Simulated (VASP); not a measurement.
**ZnNi: single point with PBE**

Crystal: ZnNi.

```xyz
2
Lattice="2.9083 0.0000 0.0000 0.0000 2.9083 0.0000 0.0000 0.0000 2.9083" Properties=species:S:1:pos:R:3 pbc="T T T"
Zn    1.4542    1.4542    1.4542
Ni    0.0000    0.0000    0.0000
```

```json
{
  "Program": "VASP 6.6.1",
  "Task": "single point",
  "Functional": "PBE",
  "Potentials or basis": "VASP PAW PBE potentials, release 64 (Zn, Ni)",
  "Cutoff": "500 eV",
  "k mesh": "9 × 9 × 9",
  "Occupations": "gaussian, width 0.1 eV",
  "Spin": "collinear spin, ferromagnetic start",
  "Starting moments": "[0.0, 1.0] μB",
  "Further INCAR settings": "ALGO = Fast; EDIFF = 1.00e-06; NBANDS = 22"
}
```

* Pressure: -1.8 GPa
* Band gap on the k mesh: none (metal or under the smearing width)
* Net moment: 0.10 μB per cell
* Site moments: Zn +0.00; Ni +0.10 μB
* Valence electrons inside the program's atomic spheres: Zn 10.88; Ni 9.25

Levels at points of the mesh, in eV from the Fermi level:
Spin up:
| k point | band 8 | band 9 | band 10 | band 11 | band 12 | band 13 | band 14 | band 15 |
| --- | --- | --- | --- | --- | --- | --- | --- | --- |
| (0.00, 0.00, 0.00) | -2.18 | -0.94 | -0.94 | -0.94 | 7.13 | 7.13 | 7.13 | 12.46 |
Spin down:
```csv
k point,band 7,band 8,band 9,band 10,band 11,band 12,band 13,band 14,band 15,band 16
"(0.00, 0.00, 0.00)",-2.04,-2.04,-0.88,-0.88,-0.88,7.13,7.13,7.13,12.50,12.50
```

It took 33 s on 1 thread of Intel(R) Xeon(R) Platinum 8259CL CPU @ 2.50GHz (Skylake/Cascade Lake), on a shared host, peak memory 0.16 GiB.
